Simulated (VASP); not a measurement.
# SrCuO3 (Pm-3m) in VASP: further runs

The runs below take SrCuO3 through single point, with PBEsol.

All numbers are computed with VASP 6.6.1; they aren't measurements. Logs are shortened: lines on timing, memory, paths and dates and some standing lists are left out, and cuts for length are marked.

## (1) The cell of the first run

It takes space group Pm-3m (No. 221, cubic). The conventional cell has a = 3.870 Å, b = 3.870 Å, c = 3.870 Å, α = 90.00°, β = 90.00°, γ = 90.00°. Within 3.6 Å of Sr (site symmetry m-3m) lie 12 O at 2.74 Å and 8 Cu at 3.35 Å. Within 2.6 Å of Cu (site symmetry m-3m) lie 6 O at 1.94 Å. Within 2.6 Å of O (site symmetry 4/mmm) lie 2 Cu at 1.94 Å.

## (2) Single point, PBEsol

Contents of INCAR:

```
SYSTEM = SrCuO3
PREC     = Accurate       ! precision mode
ENCUT    = 520            ! plane-wave cutoff, eV
EDIFF    = 1E-6           ! SCF threshold, eV
ISMEAR   = -1             ! smearing method
SIGMA    = 0.1            ! smearing width, eV
LREAL    = .False.        ! projectors in reciprocal space
LASPH    = .True.         ! aspherical terms in the spheres
NELM     = 100            ! most SCF steps
ALGO     = Normal         ! electronic algorithm
ISIF     = 2              ! what is computed and relaxed
LWAVE    = .False.        ! write WAVECAR
LCHARG   = .False.        ! write CHGCAR
GGA      = PS             ! functional
NBANDS   = 28             ! bands
```

Contents of KPOINTS:

```
regular mesh
0
Gamma
  6 6 6
  0 0 0
```

Contents of POSCAR:

```
SrCuO3
1.0
    3.8701247609      0.0000000000      0.0000000000
    0.0000000000      3.8701247609      0.0000000000
    0.0000000000      0.0000000000      3.8701247609
Sr Cu O
1 1 3
Direct
    0.5000000000      0.5000000000      0.5000000000
    0.0000000000      0.0000000000      0.0000000000
    0.5000000000      0.0000000000      0.0000000000
    0.0000000000      0.5000000000      0.0000000000
    0.0000000000      0.0000000000      0.5000000000
```

Potentials or basis: VASP PAW PBE potentials, release 64 (Sr_sv, Cu, O).

Started as:

```sh
$ cat potpaw_PBE.64/Sr_sv/POTCAR potpaw_PBE.64/Cu/POTCAR potpaw_PBE.64/O/POTCAR > POTCAR
$ mpirun -np 1 vasp_std > vasp.out
```

OUTCAR:

```text
SYSTEM = SrCuO3
   PREC = Accurate
   ENCUT = 520
   EDIFF = 1E-6
   ISMEAR = -1
   LREAL = .False.
   LASPH = .True.
   NELM = 100
   ISIF = 2
   GGA = PS

 ion  position               nearest neighbor table
   1  0.500  0.500  0.500-   3 2.74   4 2.74   5 2.74   3 2.74   4 2.74   3 2.74   5 2.74   3 2.74
                             4 2.74   5 2.74   4 2.74   5 2.74   2 3.35   2 3.35   2 3.35   2 3.35
   2  0.000  0.000  0.000-   3 1.94   4 1.94   5 1.94   5 1.94   4 1.94   3 1.94   1 3.35   1 3.35
                             1 3.35   1 3.35   1 3.35   1 3.35   1 3.35   1 3.35
   3  0.500  0.000  0.000-   2 1.94   2 1.94   1 2.74   1 2.74   1 2.74   1 2.74
   4  0.000  0.500  0.000-   2 1.94   2 1.94   1 2.74   1 2.74   1 2.74   1 2.74
   5  0.000  0.000  0.500-   2 1.94   2 1.94   1 2.74   1 2.74   1 2.74   1 2.74

  LATTYP: Found a simple cubic cell.
 ALAT       =     3.8701247609

  Lattice vectors:

 A1 = (   3.8701247609,   0.0000000000,   0.0000000000)
 A2 = (   0.0000000000,   3.8701247609,   0.0000000000)
 A3 = (   0.0000000000,   0.0000000000,   3.8701247609)

Analysis of symmetry for initial positions (statically):
=====================================================================
 Subroutine PRICEL returns:
 Original cell was already a primitive cell.

 Routine SETGRP: Setting up the symmetry group for a
 simple cubic supercell.

 Subroutine GETGRP returns: Found 48 space group operations
 (whereof 48 operations were pure point group operations)
 out of a pool of 48 trial point group operations.

The static configuration has the point symmetry O_h .

Analysis of symmetry for dynamics (positions and initial velocities):
=====================================================================
 Subroutine PRICEL returns:
 Original cell was already a primitive cell.

 Routine SETGRP: Setting up the symmetry group for a
 simple cubic supercell.

 Subroutine GETGRP returns: Found 48 space group operations
 (whereof 48 operations were pure point group operations)
 out of a pool of 48 trial point group operations.

The dynamic configuration has the point symmetry O_h .

 Subroutine INISYM returns: Found 48 space group operations
 (whereof 48 operations are pure point group operations),
 and found     1 'primitive' translations

----------------------------------------------------------------------------------------

                                     Primitive cell

  volume of cell :      57.9662

  direct lattice vectors                    reciprocal lattice vectors
     3.870124761  0.000000000  0.000000000     0.258389603  0.000000000  0.000000000
     0.000000000  3.870124761  0.000000000     0.000000000  0.258389603  0.000000000
     0.000000000  0.000000000  3.870124761     0.000000000  0.000000000  0.258389603

  length of vectors
     3.870124761  3.870124761  3.870124761     0.258389603  0.258389603  0.258389603

  position of ions in fractional coordinates (direct lattice)
     0.500000000  0.500000000  0.500000000
     0.000000000  0.000000000  0.000000000
     0.500000000  0.000000000  0.000000000
     0.000000000  0.500000000  0.000000000
     0.000000000  0.000000000  0.500000000

  ion indices of the primitive-cell ions
   primitive index   ion index
                 1           1
                 2           2
                 3           3
                 4           4
                 5           5

----------------------------------------------------------------------------------------

 KPOINTS: regular mesh

Automatic generation of k-mesh.
 Grid dimensions read from file:
 generate k-points for:    6    6    6

 Generating k-lattice:

  Cartesian coordinates                     Fractional coordinates (reciprocal lattice)
     0.043064934  0.000000000  0.000000000     0.166666667  0.000000000  0.000000000
     0.000000000  0.043064934  0.000000000     0.000000000  0.166666667  0.000000000
     0.000000000  0.000000000  0.043064934     0.000000000  0.000000000  0.166666667

  Length of vectors
     0.043064934  0.043064934  0.043064934

  Shift w.r.t. Gamma in fractional coordinates (k-lattice)
     0.000000000  0.000000000  0.000000000

 Subroutine IBZKPT returns following result:
 ===========================================

 Found     20 irreducible k-points:

 Following reciprocal coordinates:
            Coordinates               Weight
  0.000000  0.000000  0.000000      1.000000
  0.166667  0.000000  0.000000      6.000000
  0.333333  0.000000  0.000000      6.000000
  0.500000  0.000000  0.000000      3.000000
  0.166667  0.166667  0.000000     12.000000
  0.333333  0.166667  0.000000     24.000000
[... 12 lines left out ...]
  0.500000  0.500000  0.333333      6.000000
  0.500000  0.500000  0.500000      1.000000
   k-points           NKPTS =     20   k-points in BZ     NKDIM =     20   number of bands    NBANDS=     28
   number of dos      NEDOS =    301   number of ions     NIONS =      5
   total plane-waves  NPLWV =  27000
   dimension x,y,z NGX =    30 NGY =   30 NGZ =   30
   dimension x,y,z NGXF=    60 NGYF=   60 NGZF=   60
   ions per type =               1   1   3
   NGX,Y,Z   is equivalent  to a cutoff of  12.89, 12.89, 12.89 a.u.
   NGXF,Y,Z  is equivalent  to a cutoff of  25.77, 25.77, 25.77 a.u.
 SYSTEM =  SrCuO3
   PREC   = accura    normal or accurate (medium, high low for compatibility)
   ISTART =      0    job   : 0-new  1-cont  2-samecut
   ICHARG =      2    charge: 1-file 2-atom 10-const
   ISPIN  =      1    spin polarized calculation?
   LNONCOLLINEAR =      F non collinear calculations
   LSORBIT =      F    spin-orbit coupling
   LASPH  =      T    aspherical Exc in radial PAW
   ENCUT  =  520.0 eV  38.22 Ry    6.18 a.u.   7.20  7.20  7.20*2*pi/ulx,y,z
   NELM   =    100;   NELMIN=  2; NELMDL= -5     # of ELM steps
   EDIFF  = 0.1E-05   stopping-criterion for ELM
   LREAL  =      F    real-space projection
   EDIFFG = 0.1E-04   stopping-criterion for IOM
   NSW    =      0    number of steps for IOM
   IBRION =     -1    ionic relax: 0-MD 1-quasi-New 2-CG
   NFREE  =      0    steps in history (QN), initial steepest desc. (CG)
   ISIF   =      2    stress and relaxation
   ISYM   =      2    0-nonsym 1-usesym 2-fastsym
   POTIM  = 0.5000    time-step for ionic-motion
   TEBEG  =    0.0;   TEEND  =   0.0 temperature during run
   PSTRESS=    0.0 pullay stress
   NELECT =      39.0000    total number of electrons
   NUPDOWN=      -1.0000    fix difference up-down
   EMIN   =  10.00;   EMAX   =-10.00  energy-range for DOS
   EFERMI =   0.00;   METHOD = LEGACY
   ISMEAR =    -1;   SIGMA  =   0.10  broadening in eV -4-tet -1-fermi 0-gaus
   EFERMI_NEDOS =   21; number of points for ismear=-14 and -15
   IALGO  =     38    algorithm
   IMIX   =      4    mixing-type and parameters
     AMIX     =   0.40;   BMIX     =  1.00
     AMIX_MAG =   1.60;   BMIX_MAG =  1.00
  volume/ion in A,a.u.               =      11.59        78.24
  Fermi-wavevector in a.u.,A,eV,Ry     =   1.434514  2.710838 27.998475  2.057830
  Thomas-Fermi vector in A             =   2.553914
   LORBIT       =      0    0 simple, 1 ext, 2 COOP (PROOUT), +10 PAW based schemes
   GGA     = PS    functional components
   LHFCALC =     F    Hartree Fock is set to
   AEXX    =    0.0000 exact exchange contribution
   IVDW    =     0    specifies the selected vdW correction
   LEPSILON=     F    determine dielectric tensor
   LRPA    =     F    only Hartree local field effects (RPA)
 non-spin polarized calculation
  energy-cutoff  :      520.00
  volume of cell :       57.97
 maximum number of plane-waves:      1596
 NGX is ok and might be reduce to    30
   NGX = 15   NGY = 15   NGZ = 15

 number of electron      38.9999998 magnetization

 Free energy of the ion-electron system (eV)
  ---------------------------------------------------
  ext. energy  EPLUGINS =         0.00000000
  ---------------------------------------------------
  free energy    TOTEN  =       -28.76799544 eV

  energy without entropy =      -28.63184942  energy(sigma->0) =      -28.69992243

 E-fermi :   2.8666     XC(G=0): -11.5612

 val. band max:        2.8614049876   @ k =   0.5000   0.3333   0.3333
 cond. band min:       2.8852408741   @ k =   0.3333   0.1667   0.1667
 fundamental gap:      0.0238358865
 Fermi energy:         2.8665702087

 k-point     1 :       0.0000    0.0000    0.0000
  band No.  band energies     occupation
      1     -29.1378      2.00000
      2     -14.9246      2.00000
      3     -13.2738      2.00000
      4     -13.2738      2.00000
      5     -11.1660      2.00000
      6     -11.1660      2.00000
[... 20 lines left out ...]
     27      11.3696      0.00000
     28      12.1907      0.00000

 k-point     2 :       0.1667    0.0000    0.0000
  band No.  band energies     occupation
      1     -29.1308      2.00000
      2     -14.9051      2.00000
      3     -13.4056      2.00000
      4     -13.2636      2.00000
      5     -11.1489      2.00000
      6     -11.1489      2.00000
[... 20 lines left out ...]
     27      11.7459      0.00000
     28      12.6666      0.00000

 k-point     3 :       0.3333    0.0000    0.0000
  band No.  band energies     occupation
      1     -29.1168      2.00000
      2     -14.8878      2.00000
      3     -13.5873      2.00000
      4     -13.2421      2.00000
      5     -11.1141      2.00000
      6     -11.1141      2.00000
[... 20 lines left out ...]
     27      12.5358      0.00000
     28      13.8271      0.00000

 k-point     4 :       0.5000    0.0000    0.0000
  band No.  band energies     occupation
      1     -29.1098      2.00000
      2     -14.8924      2.00000
      3     -13.6435      2.00000
      4     -13.2316      2.00000
      5     -11.0965      2.00000
      6     -11.0965      2.00000
[... 454 lines left out ...]
     27      14.5094      0.00000
     28      15.9498      0.00000

 k-point    19 :       0.5000    0.5000    0.3333
  band No.  band energies     occupation
      1     -29.0696      2.00000
      2     -13.7088      2.00000
      3     -13.7088      2.00000
      4     -13.6814      2.00000
      5     -11.3527      2.00000
      6     -11.2964      2.00000
[... 20 lines left out ...]
     27      14.2733      0.00000
     28      16.8911      0.00000

 k-point    20 :       0.5000    0.5000    0.5000
  band No.  band energies     occupation
      1     -29.0643      2.00000
      2     -13.6028      2.00000
      3     -13.6028      2.00000
      4     -13.6028      2.00000
      5     -11.4530      2.00000
      6     -11.4530      2.00000
[... 20 lines left out ...]
     27      13.9571      0.00000
     28      17.2833      0.00000

------------------------ aborting loop because EDIFF is reached ----------------------------------------

  FORCE on cell =-STRESS in cart. coord.  units (eV):
  Direction    XX          YY          ZZ          XY          YZ          ZX
  --------------------------------------------------------------------------------------
  -------------------------------------------------------------------------------------
  Total       -1.5922628     -1.5922628     -1.5922628      0.0000000      0.0000000      0.0000000
  in kB      -44.0099064    -44.0099064    -44.0099064      0.0000000      0.0000000      0.0000000
  external PRESSURE =     -44.0099064 kB  Pullay stress =       0.0000000 kB

 VOLUME and BASIS-vectors are now :
 -----------------------------------------------------------------------------
  energy-cutoff  :      520.00
  volume of cell :       57.97
      direct lattice vectors                 reciprocal lattice vectors
     3.870124761  0.000000000  0.000000000     0.258389603  0.000000000  0.000000000
     0.000000000  3.870124761  0.000000000     0.000000000  0.258389603  0.000000000
     0.000000000  0.000000000  3.870124761     0.000000000  0.000000000  0.258389603

 POSITION                                       TOTAL-FORCE (eV/Angst)
 -----------------------------------------------------------------------------------
      1.93506      1.93506      1.93506         0.000000      0.000000      0.000000
      0.00000      0.00000      0.00000         0.000000      0.000000      0.000000
      1.93506      0.00000      0.00000         0.000000      0.000000      0.000000
      0.00000      1.93506      0.00000         0.000000      0.000000      0.000000
      0.00000      0.00000      1.93506         0.000000      0.000000      0.000000
 -----------------------------------------------------------------------------------
    total drift:                                0.000000     -0.000000      0.000000

  FREE ENERGIE OF THE ION-ELECTRON SYSTEM (eV)
  ---------------------------------------------------
  free  energy   TOTEN  =       -28.7679954415 eV

  energy  without entropy=      -28.6318494151  energy(sigma->0) =      -28.69992243
```

It took 46 s on 1 thread of Intel Xeon Platinum 8259CL at 2.50GHz (Skylake/Cascade Lake), shared host; peak memory 0.19 GiB.

Results:

- Free energy: -28.7680 eV
- Pressure: -4.4 GPa
- Band gap on the k mesh: zero (an odd number of electrons rules out a gap without spin polarisation)

Caveat: the cell stands under tension; the PAW data sets were made with another functional, which shifts forces and pressure a little; an odd number of electrons without spin polarisation forces a metal; a magnetic or distorted state may lie lower; semilocal functionals often make such compounds metallic where correlation or magnetic order opens a gap, which also shifts bond lengths. With open d or f shells a metallic result of PBEsol can be an artefact of self-interaction; +U or a hybrid may open a gap.

[end of part 1 of 2]
